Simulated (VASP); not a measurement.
# Rb2LiSbF6 (Fm-3m) in VASP: single point with r2SCAN

Aim: the single point of Rb2LiSbF6 with r2SCAN.

Everything below comes from runs of VASP 6.6.1. Logs are shortened: lines on timing, memory, paths and dates and some standing lists are left out, and cuts for length are marked.

### Step 1. The structure

Symmetry: Fm-3m, No. 225, cubic system. Conventional cell: a = 8.576 Å, b = 8.576 Å, c = 8.576 Å, α = 90.00°, β = 90.00°, γ = 90.00°. Around Rb (site symmetry -43m) lie 12 F at 3.03 Å. Around Li (site symmetry m-3m) lie 6 F at 2.09 Å. Sb (site symmetry m-3m) has 6 F at 2.20 Å as nearest neighbours. Around F (site symmetry 4mm) lie 1 Li at 2.09 Å and 1 Sb at 2.20 Å.

The cell comes from a database or a generator and needn't be the stable form of this composition.

### Step 2. Single point, r2SCAN

Contents of POSCAR:

```
Rb2LiSbF6
1.0
    0.0000000000      4.2880104531      4.2880104531
    4.2880104531      0.0000000000      4.2880104531
    4.2880104531      4.2880104531      0.0000000000
Rb Li Sb F
2 1 1 6
Direct
    0.7500000000      0.7500000000      0.7500000000
    0.2500000000      0.2500000000      0.2500000000
    0.5000000000      0.5000000000      0.5000000000
    0.0000000000      0.0000000000      0.0000000000
    0.7435469840      0.2564530160      0.2564530160
    0.2564530160      0.2564530160      0.7435469840
    0.2564530160      0.7435469840      0.7435469840
    0.2564530160      0.7435469840      0.2564530160
    0.7435469840      0.2564530160      0.7435469840
    0.7435469840      0.7435469840      0.2564530160
```

Contents of INCAR.step1:

```
  ALGO = Normal
  EDIFF = 1E-4
  ENCUT = 520
  GGA = PE
  ISMEAR = 0
  LASPH = T
  LCHARG = F
  LREAL = F
  LWAVE = T
  NBANDS = 45
  NELM = 60
  PREC = Accurate
  SIGMA = 0.01
```

Contents of INCAR.step2:

```
  ALGO = Normal
  EDIFF = 1E-6
  ENCUT = 520
  ISIF = 2
  ISMEAR = 0
  ISTART = 1
  LASPH = T
  LCHARG = T
  LELF = T
  LMIXTAU = T
  LREAL = F
  LVHAR = T
  LWAVE = F
  METAGGA = R2SCAN
  NBANDS = 45
  NELM = 60
  PREC = Accurate
  SIGMA = 0.01
```

Contents of KPOINTS:

```
k-points
0
Gamma
  4 4 4
```

Potentials or basis: VASP PAW PBE potentials, release 64 (Rb_sv, Li_sv, Sb, F).

Started as:

```console
$ cat potpaw_PBE.64/Rb_sv/POTCAR potpaw_PBE.64/Li_sv/POTCAR potpaw_PBE.64/Sb/POTCAR potpaw_PBE.64/F/POTCAR > POTCAR
$ cp INCAR.step1 INCAR
$ mpirun -np 1 vasp_std > vasp.out
$ cp INCAR.step2 INCAR
$ mpirun -np 1 vasp_std > vasp.out
```

OUTCAR:

```text
EDIFF = 1E-6
   ENCUT = 520
   ISIF = 2
   ISMEAR = 0
   ISTART = 1
   LASPH = T
   LREAL = F
   METAGGA = R2SCAN
   NELM = 60
   PREC = Accurate

 ion  position               nearest neighbor table
   1  0.750  0.750  0.750-   6 3.03   7 3.03   8 3.03   5 3.03   6 3.03   9 3.03   5 3.03   8 3.03
                            10 3.03   7 3.03   9 3.03  10 3.03   3 3.71   4 3.71   3 3.71   3 3.71
   2  0.250  0.250  0.250-   5 3.03   6 3.03   8 3.03   6 3.03   7 3.03   9 3.03   7 3.03   8 3.03
                            10 3.03   5 3.03   9 3.03  10 3.03   3 3.71   4 3.71   4 3.71   3 3.71
   3  0.500  0.500  0.500-   5 2.09   6 2.09   7 2.09   8 2.09   9 2.09  10 2.09   2 3.71   2 3.71
                             1 3.71   2 3.71   2 3.71   1 3.71   1 3.71   1 3.71
   4  0.000  0.000  0.000-   5 2.20   6 2.20   7 2.20   8 2.20   9 2.20  10 2.20   1 3.71   1 3.71
                             1 3.71   2 3.71   1 3.71   2 3.71   2 3.71   2 3.71
   5  0.744  0.256  0.256-   3 2.09   4 2.20   2 3.03   2 3.03   1 3.03   1 3.03
   6  0.256  0.256  0.744-   3 2.09   4 2.20   2 3.03   2 3.03   1 3.03   1 3.03
   7  0.256  0.744  0.744-   3 2.09   4 2.20   1 3.03   2 3.03   2 3.03   1 3.03
   8  0.256  0.744  0.256-   3 2.09   4 2.20   2 3.03   2 3.03   1 3.03   1 3.03
   9  0.744  0.256  0.744-   3 2.09   4 2.20   1 3.03   2 3.03   2 3.03   1 3.03
  10  0.744  0.744  0.256-   3 2.09   4 2.20   1 3.03   2 3.03   2 3.03   1 3.03

  LATTYP: Found a face centered cubic cell.
 ALAT       =     8.5760209062

  Lattice vectors:

 A1 = (   0.0000000000,   4.2880104531,   4.2880104531)
 A2 = (   4.2880104531,   0.0000000000,   4.2880104531)
 A3 = (   4.2880104531,   4.2880104531,   0.0000000000)

Analysis of symmetry for initial positions (statically):
=====================================================================
 Subroutine PRICEL returns:
 Original cell was already a primitive cell.

 Routine SETGRP: Setting up the symmetry group for a
 face centered cubic supercell.

 Subroutine GETGRP returns: Found 48 space group operations
 (whereof 48 operations were pure point group operations)
 out of a pool of 48 trial point group operations.

The static configuration has the point symmetry O_h .

Analysis of symmetry for dynamics (positions and initial velocities):
=====================================================================
 Subroutine PRICEL returns:
 Original cell was already a primitive cell.

 Routine SETGRP: Setting up the symmetry group for a
 face centered cubic supercell.

 Subroutine GETGRP returns: Found 48 space group operations
 (whereof 48 operations were pure point group operations)
 out of a pool of 48 trial point group operations.

The dynamic configuration has the point symmetry O_h .

 Subroutine INISYM returns: Found 48 space group operations
 (whereof 48 operations are pure point group operations),
 and found     1 'primitive' translations

----------------------------------------------------------------------------------------

                                     Primitive cell

  volume of cell :     157.6876

  direct lattice vectors                    reciprocal lattice vectors
     0.000000000  4.288010453  4.288010453    -0.116604193  0.116604193  0.116604193
     4.288010453  0.000000000  4.288010453     0.116604193 -0.116604193  0.116604193
     4.288010453  4.288010453  0.000000000     0.116604193  0.116604193 -0.116604193

  length of vectors
     6.064162538  6.064162538  6.064162538     0.201964387  0.201964387  0.201964387

  position of ions in fractional coordinates (direct lattice)
     0.750000000  0.750000000  0.750000000
     0.250000000  0.250000000  0.250000000
     0.500000000  0.500000000  0.500000000
     0.000000000  0.000000000  0.000000000
     0.743546984  0.256453016  0.256453016
     0.256453016  0.256453016  0.743546984
     0.256453016  0.743546984  0.743546984
     0.256453016  0.743546984  0.256453016
     0.743546984  0.256453016  0.743546984
     0.743546984  0.743546984  0.256453016

  ion indices of the primitive-cell ions
   primitive index   ion index
                 1           1
                 2           2
                 3           3
                 4           4
                 5           5
                 6           6
                 7           7
                 8           8
                 9           9
                10          10

----------------------------------------------------------------------------------------

 KPOINTS: k-points

Automatic generation of k-mesh.
 Grid dimensions read from file:
 generate k-points for:    4    4    4

 Generating k-lattice:

  Cartesian coordinates                     Fractional coordinates (reciprocal lattice)
    -0.029151048  0.029151048  0.029151048     0.250000000  0.000000000  0.000000000
     0.029151048 -0.029151048  0.029151048     0.000000000  0.250000000  0.000000000
     0.029151048  0.029151048 -0.029151048     0.000000000  0.000000000  0.250000000

  Length of vectors
     0.050491097  0.050491097  0.050491097

  Shift w.r.t. Gamma in fractional coordinates (k-lattice)
     0.000000000  0.000000000  0.000000000

 Subroutine IBZKPT returns following result:
 ===========================================

 Found      8 irreducible k-points:

 Following reciprocal coordinates:
            Coordinates               Weight
  0.000000  0.000000  0.000000      1.000000
  0.250000  0.000000  0.000000      8.000000
  0.500000  0.000000  0.000000      4.000000
  0.250000  0.250000  0.000000      6.000000
  0.500000  0.250000  0.000000     24.000000
 -0.250000  0.250000  0.000000     12.000000
  0.500000  0.500000  0.000000      3.000000
 -0.250000  0.500000  0.250000      6.000000
   k-points           NKPTS =      8   k-points in BZ     NKDIM =      8   number of bands    NBANDS=     45
   number of dos      NEDOS =    301   number of ions     NIONS =     10
   total plane-waves  NPLWV = 110592
   dimension x,y,z NGX =    48 NGY =   48 NGZ =   48
   dimension x,y,z NGXF=    96 NGYF=   96 NGZF=   96
   ions per type =               2   1   1   6
   NGX,Y,Z   is equivalent  to a cutoff of  13.16, 13.16, 13.16 a.u.
   NGXF,Y,Z  is equivalent  to a cutoff of  26.32, 26.32, 26.32 a.u.
 SYSTEM =  unknown system
   PREC   = accura    normal or accurate (medium, high low for compatibility)
   ISTART =      1    job   : 0-new  1-cont  2-samecut
   ICHARG =      0    charge: 1-file 2-atom 10-const
   ISPIN  =      1    spin polarized calculation?
   LNONCOLLINEAR =      F non collinear calculations
   LSORBIT =      F    spin-orbit coupling
   LASPH  =      T    aspherical Exc in radial PAW
   ENCUT  =  520.0 eV  38.22 Ry    6.18 a.u.  11.28 11.28 11.28*2*pi/ulx,y,z
   NELM   =     60;   NELMIN=  2; NELMDL=  0     # of ELM steps
   EDIFF  = 0.1E-05   stopping-criterion for ELM
   LREAL  =      F    real-space projection
   EDIFFG = 0.1E-04   stopping-criterion for IOM
   NSW    =      0    number of steps for IOM
   IBRION =     -1    ionic relax: 0-MD 1-quasi-New 2-CG
   NFREE  =      0    steps in history (QN), initial steepest desc. (CG)
   ISIF   =      2    stress and relaxation
   ISYM   =      2    0-nonsym 1-usesym 2-fastsym
   POTIM  = 0.5000    time-step for ionic-motion
   TEBEG  =    0.0;   TEEND  =   0.0 temperature during run
   PSTRESS=    0.0 pullay stress
   NELECT =      68.0000    total number of electrons
   NUPDOWN=      -1.0000    fix difference up-down
   EMIN   =  10.00;   EMAX   =-10.00  energy-range for DOS
   EFERMI =   0.00;   METHOD = LEGACY
   ISMEAR =     0;   SIGMA  =   0.01  broadening in eV -4-tet -1-fermi 0-gaus
   EFERMI_NEDOS =   21; number of points for ismear=-14 and -15
   IALGO  =     38    algorithm
   IMIX   =      4    mixing-type and parameters
     AMIX     =   0.40;   BMIX     =  1.00
     AMIX_MAG =   1.60;   BMIX_MAG =  1.00
  volume/ion in A,a.u.               =      15.77       106.41
  Fermi-wavevector in a.u.,A,eV,Ry     =   1.236836  2.337280 20.813679  1.529762
  Thomas-Fermi vector in A             =   2.371428
   LORBIT       =      0    0 simple, 1 ext, 2 COOP (PROOUT), +10 PAW based schemes
   METAGGA = R2SCAN    functional components
   LHFCALC =     F    Hartree Fock is set to
   AEXX    =    0.0000 exact exchange contribution
   IVDW    =     0    specifies the selected vdW correction
   LEPSILON=     F    determine dielectric tensor
   LRPA    =     F    only Hartree local field effects (RPA)
 non-spin polarized calculation
 Gauss-broadening in eV      SIGMA  =   0.01
  energy-cutoff  :      520.00
  volume of cell :      157.69
 maximum number of plane-waves:      4279
 NGX is ok and might be reduce to    48
   NGX = 23   NGY = 23   NGZ = 23

 number of electron      68.0000016 magnetization

 Free energy of the ion-electron system (eV)
  ---------------------------------------------------
  ext. energy  EPLUGINS =         0.00000000
  ---------------------------------------------------
  free energy    TOTEN  =      -102.70000532 eV

  energy without entropy =     -102.70000532  energy(sigma->0) =     -102.70000532

 E-fermi :   1.0516     XC(G=0):  -9.6424

 val. band max:        0.8981627499   @ k =   0.5000   0.5000   0.0000
 cond. band min:       5.5039762203   @ k =   0.2500   0.0000   0.0000
 fundamental gap:      4.6058134704
 Fermi energy:         1.0516176017

 k-point     1 :       0.0000    0.0000    0.0000
  band No.  band energies     occupation
      1     -43.9436      2.00000
      2     -25.0332      2.00000
      3     -24.9397      2.00000
      4     -22.8210      2.00000
      5     -22.5459      2.00000
      6     -22.5459      2.00000
[... 37 lines left out ...]
     44      11.1881      0.00000
     45      11.1882      0.00000

 k-point     2 :       0.2500    0.0000    0.0000
  band No.  band energies     occupation
      1     -43.9436      2.00000
      2     -25.0127      2.00000
      3     -24.9467      2.00000
      4     -22.8036      2.00000
      5     -22.5911      2.00000
      6     -22.5211      2.00000
[... 37 lines left out ...]
     44      11.1327      0.00000
     45      11.3508      0.00000

 k-point     3 :       0.5000    0.0000    0.0000
  band No.  band energies     occupation
      1     -43.9435      2.00000
      2     -24.9733      2.00000
      3     -24.9724      2.00000
      4     -22.7722      2.00000
      5     -22.6505      2.00000
      6     -22.4795      2.00000
[... 37 lines left out ...]
     44      10.3920      0.00000
     45      10.3920      0.00000

 k-point     4 :       0.2500    0.2500    0.0000
  band No.  band energies     occupation
      1     -43.9436      2.00000
      2     -25.0082      2.00000
      3     -24.9465      2.00000
      4     -22.7985      2.00000
      5     -22.5495      2.00000
      6     -22.5495      2.00000
[... 37 lines left out ...]
     44      10.6534      0.00000
     45      11.1101      0.00000

 k-point     5 :       0.5000    0.2500    0.0000
  band No.  band energies     occupation
      1     -43.9436      2.00000
      2     -24.9810      2.00000
      3     -24.9597      2.00000
      4     -22.7666      2.00000
      5     -22.6168      2.00000
      6     -22.5259      2.00000
[... 37 lines left out ...]
     44      11.0863      0.00000
     45      11.2126      0.00000

 k-point     6 :      -0.2500    0.2500    0.0000
  band No.  band energies     occupation
      1     -43.9435      2.00000
      2     -24.9883      2.00000
      3     -24.9573      2.00000
      4     -22.7766      2.00000
      5     -22.6139      2.00000
      6     -22.5450      2.00000
[... 37 lines left out ...]
     44      10.7939      0.00000
     45      10.8757      0.00000

 k-point     7 :       0.5000    0.5000    0.0000
  band No.  band energies     occupation
      1     -43.9436      2.00000
      2     -24.9825      2.00000
      3     -24.9533      2.00000
      4     -22.7622      2.00000
      5     -22.5535      2.00000
      6     -22.5535      2.00000
[... 37 lines left out ...]
     44      10.9795      0.00000
     45      11.3919      0.00000

 k-point     8 :      -0.2500    0.5000    0.2500
  band No.  band energies     occupation
      1     -43.9435      2.00000
      2     -24.9680      2.00000
      3     -24.9680      2.00000
      4     -22.7525      2.00000
      5     -22.6082      2.00000
      6     -22.5405      2.00000
[... 37 lines left out ...]
     44      10.8561      0.00000
     45      11.4294      0.00000

------------------------ aborting loop because EDIFF is reached ----------------------------------------

  FORCE on cell =-STRESS in cart. coord.  units (eV):
  Direction    XX          YY          ZZ          XY          YZ          ZX
  --------------------------------------------------------------------------------------
  -------------------------------------------------------------------------------------
  Total       -0.6173268     -0.6173268     -0.6173268      0.0000000      0.0000000      0.0000000
  in kB       -6.2723205     -6.2723205     -6.2723205      0.0000000      0.0000000      0.0000000
  external PRESSURE =      -6.2723205 kB  Pullay stress =       0.0000000 kB

 VOLUME and BASIS-vectors are now :
 -----------------------------------------------------------------------------
  energy-cutoff  :      520.00
  volume of cell :      157.69
      direct lattice vectors                 reciprocal lattice vectors
     0.000000000  4.288010453  4.288010453    -0.116604193  0.116604193  0.116604193
     4.288010453  0.000000000  4.288010453     0.116604193 -0.116604193  0.116604193
     4.288010453  4.288010453  0.000000000     0.116604193  0.116604193 -0.116604193

 POSITION                                       TOTAL-FORCE (eV/Angst)
 -----------------------------------------------------------------------------------
      6.43202      6.43202      6.43202         0.000000      0.000000     -0.000000
      2.14401      2.14401      2.14401         0.000000     -0.000000     -0.000000
      4.28801      4.28801      4.28801         0.000000      0.000000     -0.000000
      0.00000      0.00000      0.00000         0.000000     -0.000000     -0.000000
      2.19935      4.28801      4.28801        -0.051791      0.000000     -0.000000
      4.28801      4.28801      2.19935         0.000000      0.000000     -0.051791
      6.37667      4.28801      4.28801         0.051791      0.000000     -0.000000
      4.28801      2.19935      4.28801         0.000000     -0.051791     -0.000000
      4.28801      6.37667      4.28801         0.000000      0.051791     -0.000000
      4.28801      4.28801      6.37667         0.000000      0.000000      0.051791
 -----------------------------------------------------------------------------------
    total drift:                               -0.000000     -0.000000     -0.000000

  FREE ENERGIE OF THE ION-ELECTRON SYSTEM (eV)
  ---------------------------------------------------
  free  energy   TOTEN  =      -102.7000053180 eV

  energy  without entropy=     -102.7000053180  energy(sigma->0) =     -102.70000532
```

Run time: 2.3 min. Hardware: 1 thread of Intel Xeon 6975P-C (Granite Rapids), shared host; peak memory 0.38 GiB.

Results:

| Property | Result |
| --- | --- |
| Free energy | -102.7000 eV |
| Largest force | 0.052 eV/Å |
| Band gap on the k mesh | 4.61 eV, indirect (least direct gap 4.94 eV) |

Forces on the atoms (eV/Å):
```
Rb   0.000  0.000  0.000
Rb   0.000  0.000  0.000
Li   0.000  0.000  0.000
Sb   0.000  0.000  0.000
F   -0.052  0.000  0.000
F    0.000  0.000 -0.052
F    0.052  0.000  0.000
F    0.000 -0.052  0.000
F    0.000  0.052  0.000
F    0.000  0.000  0.052
```

Caveat: the cutoff is under 1.25 times the usual one of these potentials, so pressure, stress and relaxed cells hold a basis-set (Pulay) error; the PAW data sets were made with another functional, which shifts forces and pressure a little; spin-orbit coupling is left out, which moves the levels of the heavy elements.
